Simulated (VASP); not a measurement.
# The defect H_F in BaF2 (Fm-3m), part 2 of 11

Aim: the formation energy and local structure of the defect H_F in BaF2 (Fm-3m). The start is a computed cell from the Materials Project.

VASP 6.6.1, plane waves and PAW; the level of theory is named at each step.

So far. Step 2 (The host at zero pressure): The run ended after 3 ionic steps, 0.006 eV below its first step, once forces and stress met EDIFFG = -0.02. The relaxed cell has a = 6.179 Å (conventional setting).

## (3) Screening in the host

Level of this step: PBEsol; plane waves and PAW (Ba_sv, F) (VASP).

Charged cells interact with their images through the host's screening, so the correction needs its dielectric constant.

Input file INCAR:

```
SYSTEM = BaF2
PREC = Accurate
ENCUT = 400
EDIFF = 1E-08
NELM = 120
ISMEAR = 0
SIGMA = 0.05
LREAL = .FALSE.
ALGO = Normal
GGA = PS
NBANDS = 18
LWAVE = .FALSE.
LCHARG = .FALSE.
KPAR = 4
LEPSILON = .TRUE.
IBRION = 8
NSW = 1
```

Input file POSCAR:

```
BaF2
1.0
    0.0000000000      3.0893505597      3.0893505597
    3.0893505597      0.0000000000      3.0893505597
    3.0893505597      3.0893505597      0.0000000000
Ba F
1 2
Direct
    0.0000000000      0.0000000000      0.0000000000
    0.2500000000      0.2500000000      0.2500000000
    0.7500000000      0.7500000000      0.7500000000
```

Input file KPOINTS:

```
Automatic mesh
0
Gamma
6 6 6
0 0 0
```

PAW data sets: Ba_sv and F (PBE family, release 64).

The run is started by

```
> mpirun -np 4 vasp_std
```

Log:

```text
[banner, memory and clock lines left out]
running    4 mpi-ranks, on    1 nodes
 distrk:  each k-point on    1 cores,    4 groups
 distr:  one band on    1 cores,    1 groups

 POSCAR found type information on POSCAR BaF
 POSCAR found :  2 types and       3 ions
 [... a notice as in an earlier step ...]

 LDA part: xc-table for (Slater+PW92), standard interpolation
 POSCAR, INCAR and KPOINTS ok, starting setup
 FFT: planning ... GRIDC
 FFT: planning ... GRID_SOFT
 FFT: planning ... GRID
 WAVECAR not read
 entering main loop
       N       E                     dE             d eps       ncg     rms          rms(c)
DAV:   1     0.130824312077E+03    0.13082E+03   -0.11428E+04   576   0.102E+03
DAV:   2    -0.129424818303E+02   -0.14377E+03   -0.13877E+03   732   0.247E+02
DAV:   3    -0.190139336608E+02   -0.60715E+01   -0.60509E+01   714   0.531E+01
DAV:   4    -0.191089510534E+02   -0.95017E-01   -0.94952E-01   730   0.627E+00
DAV:   5    -0.191121218878E+02   -0.31708E-02   -0.31707E-02   708   0.841E-01    0.772E+00
DAV:   6    -0.176864042371E+02    0.14257E+01   -0.60197E+00   596   0.187E+01    0.435E+00
DAV:   7    -0.176552949260E+02    0.31109E-01   -0.22507E-01   644   0.366E+00    0.222E+00
DAV:   8    -0.176565758564E+02   -0.12809E-02   -0.48336E-02   684   0.228E+00    0.255E-01
DAV:   9    -0.176635716866E+02   -0.69958E-02   -0.10259E-02   636   0.656E-01    0.140E-01
DAV:  10    -0.176667822268E+02   -0.32105E-02   -0.44649E-03   608   0.389E-01    0.369E-02
DAV:  11    -0.176667701245E+02    0.12102E-04   -0.12337E-04   712   0.840E-02    0.166E-02
DAV:  12    -0.176668047672E+02   -0.34643E-04   -0.61616E-05   596   0.462E-02    0.473E-03
DAV:  13    -0.176668047966E+02   -0.29425E-07   -0.93117E-07   758   0.735E-03    0.136E-03
DAV:  14    -0.176668054418E+02   -0.64516E-06   -0.96040E-07   602   0.576E-03    0.552E-04
DAV:  15    -0.176668053410E+02    0.10081E-06   -0.56757E-08   648   0.159E-03    0.412E-04
DAV:  16    -0.176668053274E+02    0.13540E-07   -0.80017E-09   486   0.684E-04    0.929E-06
DAV:  17    -0.176668053272E+02    0.22510E-09   -0.53354E-10   536   0.158E-04
   1 F= -.17666805E+02 E0= -.17666805E+02  d E =-.622444E-17
 Linear response reoptimize wavefunctions to high precision
DAV:   1    -0.176668053275E+02   -0.33606E-09   -0.67655E-11   324   0.487E-05
DAV:   2    -0.176668053275E+02    0.59572E-10   -0.17999E-11   312   0.175E-05
 Linear response G [H, r] |phi>, progress :
  Direction:   1
       N       E                     dE             d eps       ncg     rms
RMM:   1    -0.850720374403E+02   -0.85072E+02    0.33692E+02  1220   0.968E+01
RMM:   2    -0.857356633075E+02   -0.66363E+00   -0.76404E+00  1018   0.146E+01
RMM:   3    -0.860939038923E+02   -0.35824E+00   -0.10675E+00  1182   0.381E+00
RMM:   4    -0.861437456960E+02   -0.49842E-01   -0.86673E-02  1226   0.102E+00
RMM:   5    -0.861486941434E+02   -0.49484E-02   -0.10411E-02  1258   0.326E-01
RMM:   6    -0.861492533199E+02   -0.55918E-03   -0.97994E-04  1281   0.110E-01
RMM:   7    -0.861493358937E+02   -0.82574E-04   -0.69210E-03  1327   0.380E-02
RMM:   8    -0.861493410963E+02   -0.52025E-05   -0.23303E-03  1340   0.127E-02
RMM:   9    -0.861493429224E+02   -0.18262E-05   -0.19669E-04  1350   0.481E-03
RMM:  10    -0.861493437700E+02   -0.84757E-06    0.24839E-04  1299   0.245E-03
RMM:  11    -0.861493444391E+02   -0.66904E-06   -0.20087E-05  1286   0.178E-03
RMM:  12    -0.861493444969E+02   -0.57850E-07   -0.48341E-05  1195   0.157E-03
RMM:  13    -0.861493453145E+02   -0.81763E-06   -0.24957E-04  1078   0.151E-03
RMM:  14    -0.861493449611E+02    0.35344E-06    0.63376E-05  1005   0.150E-03
RMM:  15    -0.861493459133E+02   -0.95224E-06   -0.18899E-04   992   0.149E-03
 Linear response G [H, r] |phi>, progress :
  Direction:   2
       N       E                     dE             d eps       ncg     rms
RMM:   1    -0.839843737688E+02   -0.83984E+02    0.35100E+02  1225   0.967E+01
RMM:   2    -0.852939733365E+02   -0.13096E+01   -0.82378E+00  1013   0.148E+01
RMM:   3    -0.856642113638E+02   -0.37024E+00   -0.97191E-01  1177   0.359E+00
RMM:   4    -0.857097551159E+02   -0.45544E-01   -0.89164E-02  1215   0.967E-01
RMM:   5    -0.857146236730E+02   -0.48686E-02   -0.99287E-03  1256   0.309E-01
RMM:   6    -0.857151596338E+02   -0.53596E-03   -0.10154E-03  1270   0.105E-01
RMM:   7    -0.857152458264E+02   -0.86193E-04   -0.82783E-03  1327   0.371E-02
RMM:   8    -0.857152524831E+02   -0.66567E-05   -0.34618E-03  1340   0.126E-02
RMM:   9    -0.857152561433E+02   -0.36602E-05   -0.29311E-04  1338   0.487E-03
RMM:  10    -0.857152568215E+02   -0.67819E-06   -0.12445E-04  1288   0.260E-03
RMM:  11    -0.857152574223E+02   -0.60079E-06   -0.14340E-05  1267   0.187E-03
RMM:  12    -0.857152573231E+02    0.99171E-07   -0.43610E-05  1188   0.165E-03
RMM:  13    -0.857152580934E+02   -0.77027E-06    0.21761E-05  1064   0.158E-03
RMM:  14    -0.857152577165E+02    0.37687E-06    0.57937E-05  1014   0.157E-03
RMM:  15    -0.857152577569E+02   -0.40364E-07    0.62572E-05   997   0.157E-03
 Linear response G [H, r] |phi>, progress :
  Direction:   3
       N       E                     dE             d eps       ncg     rms
RMM:   1    -0.859145111897E+02   -0.85915E+02    0.31017E+02  1184   0.944E+01
RMM:   2    -0.868443852013E+02   -0.92987E+00   -0.62249E+00   961   0.138E+01
RMM:   3    -0.870881626027E+02   -0.24378E+00   -0.94923E-01  1102   0.336E+00
RMM:   4    -0.871311500815E+02   -0.42987E-01   -0.74909E-02  1174   0.873E-01
RMM:   5    -0.871352798428E+02   -0.41298E-02   -0.92749E-03  1178   0.275E-01
RMM:   6    -0.871358144114E+02   -0.53457E-03   -0.99610E-04  1199   0.944E-02
RMM:   7    -0.871358794987E+02   -0.65087E-04   -0.19617E-02  1159   0.326E-02
RMM:   8    -0.871358869861E+02   -0.74874E-05   -0.66888E-03  1161   0.118E-02
RMM:   9    -0.871358880831E+02   -0.10970E-05   -0.19090E-03  1134   0.447E-03
RMM:  10    -0.871358880639E+02    0.19260E-07   -0.14220E-04  1121   0.233E-03
RMM:  11    -0.871358867318E+02    0.13321E-05    0.42392E-03  1085   0.164E-03
RMM:  12    -0.871358831077E+02    0.36241E-05    0.19444E-02  1030   0.145E-03
RMM:  13    -0.871358883300E+02   -0.52224E-05    0.71589E-03   929   0.138E-03
RMM:  14    -0.871358878100E+02    0.52008E-06    0.21119E-03   893   0.136E-03
RMM:  15    -0.871358860048E+02    0.18052E-05   -0.20471E-04   870   0.136E-03
 Linear response to external field (no local field effect), progress :
  Direction:   1
       N       E                     dE             d eps       ncg     rms          rms(c)
RMM:   1    -0.243612837153E+00   -0.24361E+00   -0.58677E-01  1213   0.263E+00
[...]
RMM:   2    -0.262652961237E+00   -0.29440E-02   -0.26174E-02  1071   0.486E-01
RMM:   3    -0.263669672302E+00   -0.10167E-02   -0.15167E-03  1179   0.119E-01
RMM:   4    -0.263772859813E+00   -0.10319E-03   -0.18521E-04  1207   0.359E-02
RMM:   5    -0.263782661815E+00   -0.98020E-05   -0.21982E-05  1118   0.117E-02
RMM:   6    -0.263783934842E+00   -0.12730E-05   -0.29386E-06  1015   0.393E-03
RMM:   7    -0.263784076350E+00   -0.14151E-06    0.25867E-06   961   0.147E-03
RMM:   8    -0.263784093347E+00   -0.16997E-07   -0.13614E-06   939   0.430E-04
RMM:   9    -0.263784094859E+00   -0.15120E-08   -0.39453E-07   888   0.161E-04
RMM:  10    -0.263784095120E+00   -0.26118E-09   -0.44707E-08   695   0.770E-05
 change of polarisation eV/A/(eV/A) component  3 :    -0.008     0.013     0.528
 dielectric tensor                  component  3 :    -0.024     0.039     2.619
 Linear response to external field, progress :
  Direction:   1
       N       E                     dE             d eps       ncg     rms          rms(c)
RMM:   1    -0.247462091486E+00   -0.24746E+00   -0.60213E-01  2228   0.264E+00
RMM:   2    -0.250602750747E+00   -0.31407E-02   -0.30921E-02  1989   0.532E-01    0.807E-01
RMM:   3    -0.232612949447E+00    0.17990E-01   -0.16143E-02  1818   0.708E-01    0.429E-01
RMM:   4    -0.237174502683E+00   -0.45616E-02   -0.10250E-02  1810   0.613E-01    0.141E-01
RMM:   5    -0.242811392316E+00   -0.56369E-02   -0.78719E-04  1927   0.202E-01    0.173E-02
RMM:   6    -0.243557983401E+00   -0.74659E-03   -0.89485E-05  1990   0.438E-02    0.622E-03
RMM:   7    -0.243703363294E+00   -0.14538E-03   -0.89202E-06  2057   0.149E-02    0.206E-03
RMM:   8    -0.243702451163E+00    0.91213E-06   -0.81105E-07  2064   0.522E-03    0.427E-04
RMM:   9    -0.243707593886E+00   -0.51427E-05    0.70156E-07  2240   0.158E-03    0.208E-04
RMM:  10    -0.243706591110E+00    0.10028E-05    0.36375E-07  2142   0.515E-04    0.649E-05
RMM:  11    -0.243706868411E+00   -0.27730E-06   -0.23537E-07  2046   0.193E-04    0.828E-06
 change of polarisation eV/A/(eV/A) component  1 :     0.450    -0.005    -0.002
 dielectric tensor                  component  1 :     2.380    -0.016    -0.007
 Linear response to external field, progress :
  Direction:   2
       N       E                     dE             d eps       ncg     rms          rms(c)
RMM:   1    -0.247489742703E+00   -0.24749E+00   -0.60241E-01  2239   0.264E+00
RMM:   2    -0.250604766436E+00   -0.31150E-02   -0.30872E-02  2008   0.539E-01    0.807E-01
RMM:   3    -0.232607251244E+00    0.17998E-01   -0.16193E-02  1831   0.709E-01    0.429E-01
RMM:   4    -0.237171745762E+00   -0.45645E-02   -0.10261E-02  1816   0.613E-01    0.141E-01
RMM:   5    -0.242811163339E+00   -0.56394E-02   -0.79709E-04  1947   0.202E-01    0.173E-02
RMM:   6    -0.243553023864E+00   -0.74186E-03   -0.92266E-05  2016   0.442E-02    0.624E-03
RMM:   7    -0.243703482611E+00   -0.15046E-03   -0.91742E-06  2071   0.151E-02    0.208E-03
RMM:   8    -0.243701899822E+00    0.15828E-05   -0.10055E-06  2091   0.527E-03    0.449E-04
RMM:   9    -0.243707655412E+00   -0.57556E-05   -0.50759E-06  2269   0.162E-03    0.203E-04
RMM:  10    -0.243706357325E+00    0.12981E-05   -0.78460E-09  2195   0.519E-04    0.691E-05
RMM:  11    -0.243706798936E+00   -0.44161E-06   -0.60007E-07  2054   0.189E-04    0.821E-06
 change of polarisation eV/A/(eV/A) component  2 :    -0.002     0.450     0.001
 dielectric tensor                  component  2 :    -0.006     2.380     0.004
 Linear response to external field, progress :
  Direction:   3
       N       E                     dE             d eps       ncg     rms          rms(c)
RMM:   1    -0.247486308936E+00   -0.24749E+00   -0.60237E-01  2238   0.264E+00
RMM:   2    -0.250604616309E+00   -0.31183E-02   -0.30869E-02  2008   0.539E-01    0.807E-01
RMM:   3    -0.232607145885E+00    0.17997E-01   -0.16196E-02  1830   0.709E-01    0.429E-01
RMM:   4    -0.237171685003E+00   -0.45645E-02   -0.10262E-02  1816   0.613E-01    0.141E-01
RMM:   5    -0.242811226138E+00   -0.56395E-02   -0.79738E-04  1946   0.202E-01    0.173E-02
RMM:   6    -0.243552802053E+00   -0.74158E-03   -0.92345E-05  2015   0.442E-02    0.624E-03
RMM:   7    -0.243703481022E+00   -0.15068E-03   -0.91746E-06  2078   0.151E-02    0.208E-03
RMM:   8    -0.243701918303E+00    0.15627E-05   -0.35701E-06  2088   0.527E-03    0.449E-04
RMM:   9    -0.243707654045E+00   -0.57357E-05   -0.26860E-06  2269   0.162E-03    0.202E-04
RMM:  10    -0.243706331496E+00    0.13225E-05    0.37906E-06  2178   0.518E-04    0.683E-05
RMM:  11    -0.243706776089E+00   -0.44459E-06   -0.61976E-08  2053   0.192E-04    0.824E-06
 change of polarisation eV/A/(eV/A) component  3 :     0.004    -0.000     0.450
 dielectric tensor                  component  3 :     0.011    -0.001     2.380
 Linear response DOF=           2
 Linear response progress:
  Degree of freedom:   1/  2
       N       E                     dE             d eps       ncg     rms          rms(c)
RMM:   1    -0.190759567404E+00   -0.19076E+00    0.11861E-01  2142   0.202E+00
RMM:   2    -0.198249552509E+00   -0.74900E-02   -0.25072E-02  1821   0.471E-01    0.831E-02
RMM:   3    -0.198969766068E+00   -0.72021E-03   -0.11696E-03  2084   0.126E-01    0.571E-02
RMM:   4    -0.199411386055E+00   -0.44162E-03   -0.10544E-04  1901   0.665E-02    0.773E-03
RMM:   5    -0.199466054997E+00   -0.54669E-04   -0.12494E-05  2105   0.139E-02    0.494E-03
RMM:   6    -0.199530572040E+00   -0.64517E-04   -0.12465E-06  2057   0.595E-03    0.922E-04
RMM:   7    -0.199539914185E+00   -0.93421E-05    0.22670E-07  2105   0.155E-03    0.239E-04
RMM:   8    -0.199535851220E+00    0.40630E-05    0.53960E-06  2183   0.549E-04    0.527E-05
RMM:   9    -0.199536390199E+00   -0.53898E-06    0.23060E-07  2206   0.190E-04    0.236E-05
RMM:  10    -0.199536742725E+00   -0.35253E-06    0.13924E-08  2241   0.733E-05    0.838E-06
RMM:  11    -0.199536670945E+00    0.71780E-07    0.22760E-08  2287   0.322E-05    0.336E-06
RMM:  12    -0.199536643549E+00    0.27396E-07   -0.24495E-08  2208   0.197E-05    0.109E-06
RMM:  13    -0.199536655270E+00   -0.11720E-07    0.42811E-09  1933   0.141E-05    0.284E-07
RMM:  14    -0.199536656305E+00   -0.10353E-08    0.19500E-08  1437   0.128E-05    0.106E-07
 first order change of Fermi-energy  -0.61434E-03
 force on displaced ion       1 direction 1 :  -3.769   0.000   0.000
 Born effective charge ion    1 direction 1 :   2.586   0.000   0.000
 Linear response progress:
  Degree of freedom:   2/  2
       N       E                     dE             d eps       ncg     rms          rms(c)
RMM:   1    -0.532791549782E+00   -0.53279E+00    0.62304E-01  3138   0.437E+00
RMM:   2    -0.532849015498E+00   -0.57466E-04   -0.67026E-03  2533   0.483E-01    0.926E-02
RMM:   3    -0.534166811149E+00   -0.13178E-02   -0.88685E-04  3040   0.149E-01    0.563E-02
RMM:   4    -0.536059131188E+00   -0.18923E-02   -0.36200E-04  2637   0.112E-01    0.841E-03
RMM:   5    -0.535985563264E+00    0.73568E-04   -0.89952E-05  3574   0.301E-02    0.360E-03
RMM:   6    -0.535973899661E+00    0.11664E-04   -0.64276E-06  3516   0.994E-03    0.113E-03
RMM:   7    -0.535986134874E+00   -0.12235E-04   -0.71863E-07  3398   0.400E-03    0.658E-04
RMM:   8    -0.535976320826E+00    0.98140E-05   -0.41028E-07  3658   0.135E-03    0.121E-04
RMM:   9    -0.535975901906E+00    0.41892E-06   -0.14911E-06  3927   0.536E-04    0.471E-05
RMM:  10    -0.535976341468E+00   -0.43956E-06   -0.38010E-07  3765   0.181E-04    0.241E-05
RMM:  11    -0.535976369934E+00   -0.28467E-07   -0.21156E-07  3985   0.695E-05    0.928E-06
RMM:  12    -0.535976411850E+00   -0.41916E-07   -0.15948E-08  3461   0.404E-05    0.219E-06
RMM:  13    -0.535976394236E+00    0.17614E-07   -0.72946E-09  3952   0.249E-05    0.115E-06
RMM:  14    -0.535976390957E+00    0.32796E-08    0.12081E-09  3412   0.200E-05    0.197E-07
 first order change of Fermi-energy  -0.23896E-02
 force on displaced ion       2 direction 1 :  -3.057  -0.000  -0.000
 Born effective charge ion    2 direction 1 :  -1.281   0.000   0.000
 Born effective charges drift removed
 Linear response finished
```

It took 2 min on 4 MPI ranks of Intel Xeon Platinum 8488C (Sapphire Rapids), shared host; peak memory 1.1 GiB.

[end of part 2 of 11]

[Lines on the potential files, build, host, timing and source positions are cut from VASP's logs without a mark.]

[Logs are printed without paths, hosts, clocks, repeated set-up lines and the standing remarks that a program may print on its own settings, such as how far it seeks lower states.]

[Hosts, paths, dates, database ids (printed as entryN), source tags and the programs' standing remarks are cut or masked in the printed files.]

[In band tables of VASP the shares of atoms and orbitals are scaled to a sum of 1 inside the atoms' spheres.]

[Runs that stopped without an error message from VASP are left out.]
